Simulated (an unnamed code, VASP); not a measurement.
**Two plane-wave programs on SrTl**

The input INCAR:

```
PREC     = Accurate       # precision mode
ENCUT    = 600            # plane-wave cutoff, eV
EDIFF    = 1E-6           # SCF threshold, eV
ISMEAR   = 0              # smearing method
SIGMA    = 0.1            # smearing width, eV
LREAL    = F              # projectors in reciprocal space
LASPH    = T              # aspherical terms in the spheres
NELM     = 100            # most SCF steps
ALGO     = Normal         # electronic algorithm
ISIF     = 3              # what is computed and relaxed
LWAVE    = F              # write WAVECAR
LCHARG   = F              # write CHGCAR
GGA      = CA             # functional
IBRION   = 2              # ionic algorithm
NSW      = 70             # ionic steps
EDIFFG   = -0.005         # ionic threshold
```

The input KPOINTS:

```
Automatic mesh
0
Gamma
  10 10 10
```

File POSCAR:

```
SrTl
1.0
    4.1118858761      0.0000000000      0.0000000000
    0.0000000000      4.1118858761      0.0000000000
    0.0000000000      0.0000000000      4.1118858761
Sr Tl
1 1
Direct
    0.0000000000      0.0000000000      0.0000000000
    0.5000000000      0.5000000000      0.5000000000
```

Input for the unnamed code:

```yaml
crystal:
  lattice:
    - [4.1118858761, 0.0, 0.0]
    - [0.0, 4.1118858761, 0.0]
    - [0.0, 0.0, 4.1118858761]
  atoms:
    - { symbol: Sr, position: [0.0, 0.0, 0.0] }
    - { symbol: Tl, position: [0.5, 0.5, 0.5] }
basis:
  ecutwfc: 420
kpoints:
  mp_grid: { grid: [10, 10, 10] }
hamiltonian:
  xc: lda
scf:
  occupations: { method: gaussian, width: 0.1 }
output:
  forces: true
  stress: true
  eigenvalues: true
relax:
  adjacent_minimum: "off"
  f_tol: 0.005
  max_steps: 50
  cell: { stress_tol: 0.05 }
```

Alike in both runs: task relaxation of cell and atoms; functional LDA; k mesh 10 × 10 × 10; occupations gaussian, width 0.1 eV; no spin polarisation.

|  | VASP | unnamed code |
| --- | --- | --- |
| version | VASP 6.6.1 | unnamed code |
| potentials or method | VASP PAW LDA potentials, release 64 (Sr_sv, Tl_d) | scalar-relativistic, plane waves, PAW |
| plane-wave cutoff (eV) | 600 | 420 |
| valence electrons in the cell | 23 | 23 |

```tsv
	VASP	unnamed code	unnamed code less VASP
gap on the k mesh at the Fermi level, each at its own relaxed structure (eV)	none	none	-
relaxed volume (Å³/atom)	31.04	30.94	-0.100
relaxed cell length with the largest relative difference (Å)	3.959	3.955	-0.0043
energy change over the relaxation (meV/atom)	-39	-42	-2.6
```

A gap of «none» marks a metal or a gap that the smearing closes.

Spin-orbit coupling is left out, which matters for the levels of Tl. LDA usually gives volumes a few per cent too small. Zero-point motion and thermal expansion aren't in these numbers.

Run times:

- unnamed code: 20 s of wall time on 1 thread (processor not recorded), started by `dft run input.yaml --threads 1 --pin off --max-ram 2560MiB --backend cpu --events-out ev --progress --plain --runs-dir out`.

Each run was timed once on a shared host, so it is rough. The unnamed code's time covers its whole relaxation, of 5 steps. The unnamed code was a development build.
